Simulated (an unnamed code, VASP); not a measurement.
# Cross-check of WS2 (Tungstenite) between VASP and the unnamed code, part 2 of 3

Aim: how closely do two programs agree when they are given the same cell, functional and k mesh? The cell is taken from a series of VASP runs on this material, whose earlier steps may have relaxed, scaled or displaced it; both programs get it as it stands.

VASP 6.6.1 and the unnamed code.

So far: Set-up; the unnamed code: zone-centre phonons, PBEsol.

## 3. VASP: zone-centre phonons, PBEsol

Level of this step: PBEsol, no spin polarisation; plane waves and PAW (W, S) (VASP).

The same cell, functional and mesh now go to VASP, with its own data sets and cutoff.

Lines of VASP's logs that name or quote its potential files are left out.

The input, INCAR:

```
SYSTEM = WS2
PREC = Accurate
ENCUT = 450
EDIFF = 1E-08
NELM = 100
ISMEAR = 0
SIGMA = 0.03
LREAL = .FALSE.
ALGO = Normal
GGA = PS
NBANDS = 15
LASPH = .TRUE.
LORBIT = 11
LWAVE = .FALSE.
LCHARG = .FALSE.
KPAR = 4
IBRION = 8
LEPSILON = .TRUE.
LPEAD = .TRUE.
ISIF = 2
```

The input, POSCAR:

```
WS2
1.0
    1.5717910557      0.9074739892      6.3551120885
   -1.5717910557      0.9074739892      6.3551120885
    0.0000000000     -1.8149479783      6.3551120885
W S
1 2
Direct
    0.9993292634      0.9993292634      0.9993292634
    0.5837860953      0.5837860953      0.5837860953
    0.7481846413      0.7481846413      0.7481846413
```

The input, KPOINTS:

```
Automatic mesh
0
Gamma
12 12 12
0 0 0
```

The projector-augmented-wave data sets are W and S (PBE family, release 64).

On the command line:

```bash
mpirun -np 4 vasp_std
```

Log:

```text
[banner, memory and clock lines left out]
running    4 mpi-ranks, on    1 nodes
 distrk:  each k-point on    1 cores,    4 groups
 distr:  one band on    1 cores,    1 groups

 POSCAR found type information on POSCAR W S
 POSCAR found :  2 types and       3 ions
|                                                                             |
|               ----> ADVICE to this user running VASP <----                  |
|                                                                             |
|     You enforced a specific xc type in the INCAR file but a different       |
|     [... a line on the potential file left out ...]
|     I HOPE YOU KNOW WHAT YOU ARE DOING!                                     |
|                                                                             |

 LDA part: xc-table for (Slater+PW92), standard interpolation
 POSCAR, INCAR and KPOINTS ok, starting setup
 FFT: planning ... GRIDC
 FFT: planning ... GRID_SOFT
 FFT: planning ... GRID
 WAVECAR not read
 entering main loop
       N       E                     dE             d eps       ncg     rms          rms(c)
DAV:   1     0.702823083648E+02    0.70282E+02   -0.74119E+03  5782   0.931E+02
DAV:   2    -0.217271821466E+02   -0.92009E+02   -0.86249E+02  7464   0.215E+02
DAV:   3    -0.265944908545E+02   -0.48673E+01   -0.48256E+01  7616   0.493E+01
DAV:   4    -0.266559823897E+02   -0.61492E-01   -0.61466E-01  7147   0.627E+00
DAV:   5    -0.266572540138E+02   -0.12716E-02   -0.12715E-02  7917   0.872E-01    0.294E+01
DAV:   6    -0.255432321676E+02    0.11140E+01   -0.27604E+00  8589   0.122E+01    0.128E+01
DAV:   7    -0.253869581774E+02    0.15627E+00   -0.85294E-01  6216   0.747E+00    0.668E+00
DAV:   8    -0.253329349600E+02    0.54023E-01   -0.14015E-01  7388   0.309E+00    0.104E+00
DAV:   9    -0.253313927282E+02    0.15422E-02   -0.15548E-02  7378   0.919E-01    0.547E-01
DAV:  10    -0.253306712982E+02    0.72143E-03   -0.70008E-03  7278   0.542E-01    0.190E-01
DAV:  11    -0.253305700407E+02    0.10126E-03   -0.80810E-04  7483   0.199E-01    0.626E-02
DAV:  12    -0.253305805118E+02   -0.10471E-04   -0.23916E-05  7581   0.409E-02    0.444E-02
DAV:  13    -0.253305922913E+02   -0.11779E-04   -0.18514E-05  7595   0.278E-02    0.141E-02
DAV:  14    -0.253305928746E+02   -0.58331E-06   -0.17060E-06  7931   0.904E-03    0.385E-03
DAV:  15    -0.253305929550E+02   -0.80419E-07   -0.31952E-07  7672   0.368E-03    0.222E-03
DAV:  16    -0.253305929775E+02   -0.22489E-07   -0.20152E-08  7418   0.111E-03    0.169E-03
DAV:  17    -0.253305929950E+02   -0.17494E-07   -0.35760E-09  5523   0.402E-04    0.360E-04
DAV:  18    -0.253305929903E+02    0.46402E-08   -0.10485E-09  4487   0.236E-04
   1 F= -.25330593E+02 E0= -.25330593E+02  d E =-.164091E-16
 Linear response reoptimize wavefunctions to high precision
DAV:   1    -0.253305929878E+02    0.25743E-08   -0.20171E-10  5957   0.119E-04
DAV:   2    -0.253305929878E+02   -0.13642E-10   -0.35517E-11  3906   0.454E-05
 Linear response to external field (no local field effect), progress :
  Direction:   1
       N       E                     dE             d eps       ncg     rms          rms(c)
RMM:   1    -0.193282620742E+01   -0.19328E+01   -0.11627E+01  5403   0.670E+00
RMM:   2    -0.199591156592E+01   -0.63085E-01   -0.51538E-02  5100   0.124E+00
RMM:   3    -0.199726343571E+01   -0.13519E-02   -0.13017E-03  5073   0.175E-01
RMM:   4    -0.199730793036E+01   -0.44495E-04   -0.68294E-05  5103   0.326E-02
RMM:   5    -0.199730952130E+01   -0.15909E-05   -0.22873E-06  5102   0.634E-03
RMM:   6    -0.199730959393E+01   -0.72632E-07   -0.11073E-07  4544   0.130E-03
RMM:   7    -0.199730960036E+01   -0.64306E-08    0.68597E-09  2751   0.279E-04
 change of polarisation eV/A/(eV/A) component  1 :     3.995    -0.284     0.038
 dielectric tensor                  component  1 :    14.290    -0.945     0.126
 Linear response to external field (no local field effect), progress :
  Direction:   2
       N       E                     dE             d eps       ncg     rms          rms(c)
RMM:   1    -0.184123795793E+01   -0.18412E+01   -0.11038E+01  5447   0.666E+00
RMM:   2    -0.190431409203E+01   -0.63076E-01   -0.46619E-02  5093   0.120E+00
RMM:   3    -0.190555242790E+01   -0.12383E-02   -0.12384E-03  5058   0.172E-01
RMM:   4    -0.190559318688E+01   -0.40759E-04   -0.63705E-05  5103   0.322E-02
RMM:   5    -0.190559468603E+01   -0.14991E-05   -0.25442E-06  5103   0.621E-03
RMM:   6    -0.190559474164E+01   -0.55617E-07   -0.26214E-07  4560   0.128E-03
RMM:   7    -0.190559473678E+01    0.48675E-08   -0.27574E-08  2798   0.272E-04
 change of polarisation eV/A/(eV/A) component  2 :    -0.301     3.811    -0.008
 dielectric tensor                  component  2 :    -1.001    13.680    -0.028
 Linear response to external field (no local field effect), progress :
  Direction:   3
[...]
RMM:  12    -0.734024620823E+00   -0.36562E-05    0.87096E-07 10488   0.311E-04    0.218E-04
RMM:  13    -0.734026168160E+00   -0.15473E-05    0.34061E-07  8878   0.168E-04    0.495E-05
RMM:  14    -0.734026029081E+00    0.13908E-06    0.38362E-07  6299   0.587E-05    0.100E-05
RMM:  15    -0.734025787849E+00    0.24123E-06   -0.19770E-07  3680   0.469E-05    0.111E-05
RMM:  16    -0.734025812073E+00   -0.24224E-07   -0.67146E-08  2860   0.455E-05    0.115E-06
[...]
RMM:  13    -0.135973866895E+00    0.11370E-07   -0.14793E-08  9842   0.975E-06    0.413E-06
RMM:  14    -0.135973874005E+00   -0.71100E-08   -0.47414E-09  8567   0.751E-06    0.852E-07
 first order change of Fermi-energy   0.23084E+00
 force on displaced ion       1 direction 3 :   0.000  -0.000 -33.585
 Born effective charge ion    1 direction 3 :   0.000  -0.000  -0.417
 Linear response progress:
  Degree of freedom:   3/  6
       N       E                     dE             d eps       ncg     rms          rms(c)
RMM:   1    -0.937965258046E-01   -0.93797E-01    0.46731E-03 61879   0.207E+00
RMM:   2    -0.924864153858E-01    0.13101E-02   -0.19241E-03 41169   0.358E-01    0.128E-01
RMM:   3    -0.926854761432E-01   -0.19906E-03   -0.89633E-05 43322   0.582E-02    0.754E-02
RMM:   4    -0.929701036429E-01   -0.28463E-03   -0.66411E-05 42986   0.442E-02    0.140E-02
RMM:   5    -0.928981956949E-01    0.71908E-04   -0.30997E-06 45035   0.104E-02    0.442E-03
RMM:   6    -0.928896141181E-01    0.85816E-05   -0.24302E-07 46116   0.196E-03    0.242E-03
RMM:   7    -0.929009159295E-01   -0.11302E-04   -0.44673E-07 43287   0.136E-03    0.378E-04
RMM:   8    -0.928985255059E-01    0.23904E-05   -0.86768E-07 46881   0.309E-04    0.223E-04
RMM:   9    -0.928974819252E-01    0.10436E-05   -0.22664E-07 45181   0.977E-05    0.548E-05
RMM:  10    -0.928974952789E-01   -0.13354E-07    0.71317E-08 47659   0.257E-05    0.604E-06
RMM:  11    -0.928975206129E-01   -0.25334E-07    0.15631E-08 46479   0.106E-05    0.382E-06
RMM:  12    -0.928975216888E-01   -0.10759E-08    0.27437E-08 44777   0.916E-06    0.124E-06
 first order change of Fermi-energy  -0.14594E-04
 force on displaced ion       2 direction 1 : -10.835   0.001  -0.000
 Born effective charge ion    2 direction 1 :   0.326  -0.003   0.000
 Linear response progress:
  Degree of freedom:   4/  6
       N       E                     dE             d eps       ncg     rms          rms(c)
RMM:   1    -0.138677132884E+00   -0.13868E+00    0.18090E-02 13227   0.216E+00
RMM:   2    -0.134914746211E+00    0.37624E-02   -0.27055E-03  8987   0.402E-01    0.358E-01
RMM:   3    -0.134801547093E+00    0.11320E-03   -0.34162E-04  9551   0.113E-01    0.265E-01
RMM:   4    -0.134864022295E+00   -0.62475E-04   -0.12169E-04  9546   0.534E-02    0.102E-01
RMM:   5    -0.134943623094E+00   -0.79601E-04   -0.36979E-05  9425   0.365E-02    0.122E-02
RMM:   6    -0.134922574442E+00    0.21049E-04   -0.29391E-06  9682   0.101E-02    0.403E-03
RMM:   7    -0.134920581875E+00    0.19926E-05   -0.18114E-07 10057   0.244E-03    0.204E-03
RMM:   8    -0.134923596306E+00   -0.30144E-05   -0.13877E-08  9731   0.833E-04    0.853E-04
RMM:   9    -0.134923150323E+00    0.44598E-06   -0.46980E-09  9839   0.282E-04    0.767E-05
RMM:  10    -0.134922851039E+00    0.29928E-06   -0.50516E-10 10016   0.126E-04    0.420E-05
RMM:  11    -0.134922917393E+00   -0.66353E-07   -0.90802E-09 10213   0.367E-05    0.243E-05
RMM:  12    -0.134922940712E+00   -0.23319E-07   -0.14377E-08  9099   0.308E-05    0.533E-06
RMM:  13    -0.134922957088E+00   -0.16376E-07   -0.12360E-08 10543   0.114E-05    0.150E-06
RMM:  14    -0.134922962446E+00   -0.53576E-08    0.76287E-09  8447   0.825E-06    0.437E-07
 first order change of Fermi-energy  -0.14212E+01
 force on displaced ion       2 direction 3 :   0.000  -0.000 -18.821
 Born effective charge ion    2 direction 3 :   0.000   0.000   0.185
 Linear response progress:
  Degree of freedom:   5/  6
       N       E                     dE             d eps       ncg     rms          rms(c)
RMM:   1    -0.938029783399E-01   -0.93803E-01    0.45972E-03 61789   0.207E+00
RMM:   2    -0.924845159039E-01    0.13185E-02   -0.19047E-03 41337   0.358E-01    0.128E-01
RMM:   3    -0.926883169618E-01   -0.20380E-03   -0.86130E-05 43391   0.583E-02    0.753E-02
RMM:   4    -0.929752268242E-01   -0.28691E-03   -0.69505E-05 42885   0.443E-02    0.140E-02
RMM:   5    -0.929017438470E-01    0.73483E-04   -0.36904E-06 45093   0.105E-02    0.442E-03
RMM:   6    -0.928932248262E-01    0.85190E-05   -0.15562E-07 46212   0.196E-03    0.243E-03
RMM:   7    -0.929044989602E-01   -0.11274E-04   -0.11533E-07 43291   0.136E-03    0.381E-04
RMM:   8    -0.929020793553E-01    0.24196E-05   -0.80550E-07 46955   0.311E-04    0.223E-04
RMM:   9    -0.929010511991E-01    0.10282E-05   -0.23666E-07 45327   0.970E-05    0.502E-05
RMM:  10    -0.929010764544E-01   -0.25255E-07    0.74704E-08 47614   0.246E-05    0.506E-06
RMM:  11    -0.929010940851E-01   -0.17631E-07    0.21219E-08 46230   0.968E-06    0.327E-06
RMM:  12    -0.929010894247E-01    0.46605E-08    0.14575E-08 44122   0.848E-06    0.115E-06
 first order change of Fermi-energy   0.14323E-04
 force on displaced ion       3 direction 1 : -10.834   0.000   0.000
 Born effective charge ion    3 direction 1 :   0.333  -0.003   0.000
 Linear response progress:
  Degree of freedom:   6/  6
       N       E                     dE             d eps       ncg     rms          rms(c)
RMM:   1    -0.138683929122E+00   -0.13868E+00    0.18373E-02 13230   0.216E+00
RMM:   2    -0.134929315402E+00    0.37546E-02   -0.26552E-03  8884   0.400E-01    0.359E-01
RMM:   3    -0.134818233265E+00    0.11108E-03   -0.34153E-04  9521   0.113E-01    0.265E-01
RMM:   4    -0.134879161609E+00   -0.60928E-04   -0.12067E-04  9527   0.533E-02    0.102E-01
RMM:   5    -0.134959095230E+00   -0.79934E-04   -0.37322E-05  9469   0.365E-02    0.123E-02
RMM:   6    -0.134938654233E+00    0.20441E-04   -0.26084E-06  9684   0.999E-03    0.402E-03
RMM:   7    -0.134936607788E+00    0.20464E-05   -0.14771E-07 10065   0.246E-03    0.203E-03
RMM:   8    -0.134939553037E+00   -0.29452E-05   -0.25427E-08  9703   0.833E-04    0.836E-04
RMM:   9    -0.134939174422E+00    0.37862E-06    0.62817E-10  9857   0.279E-04    0.762E-05
RMM:  10    -0.134938905729E+00    0.26869E-06    0.45877E-10  9985   0.126E-04    0.432E-05
RMM:  11    -0.134938959812E+00   -0.54083E-07   -0.49123E-09 10234   0.349E-05    0.244E-05
RMM:  12    -0.134938990554E+00   -0.30742E-07   -0.83618E-09  9078   0.307E-05    0.553E-06
RMM:  13    -0.134939006834E+00   -0.16280E-07   -0.11251E-08 10522   0.109E-05    0.139E-06
RMM:  14    -0.134939011987E+00   -0.51531E-08    0.68338E-09  8466   0.763E-06    0.550E-07
 first order change of Fermi-energy   0.11903E+01
 force on displaced ion       3 direction 3 :   0.000  -0.000 -18.908
 Born effective charge ion    3 direction 3 :   0.000   0.000   0.232
 Born effective charges drift removed
 Linear response finished
```

Hardware: 4 MPI ranks of Intel Xeon 6975P-C (Granite Rapids), shared host.

(Part 2 of 3 ends here.)

[Lines on the potential files, build, host, timing and source positions are cut from VASP's logs without a mark.]

[Logs are printed without paths, hosts, clocks, repeated set-up lines and the standing remarks that a program may print on its own settings, such as how far it seeks lower states.]

[Hosts, paths, dates, database ids (printed as entryN), source tags and the programs' standing remarks are cut or masked in the printed files.]
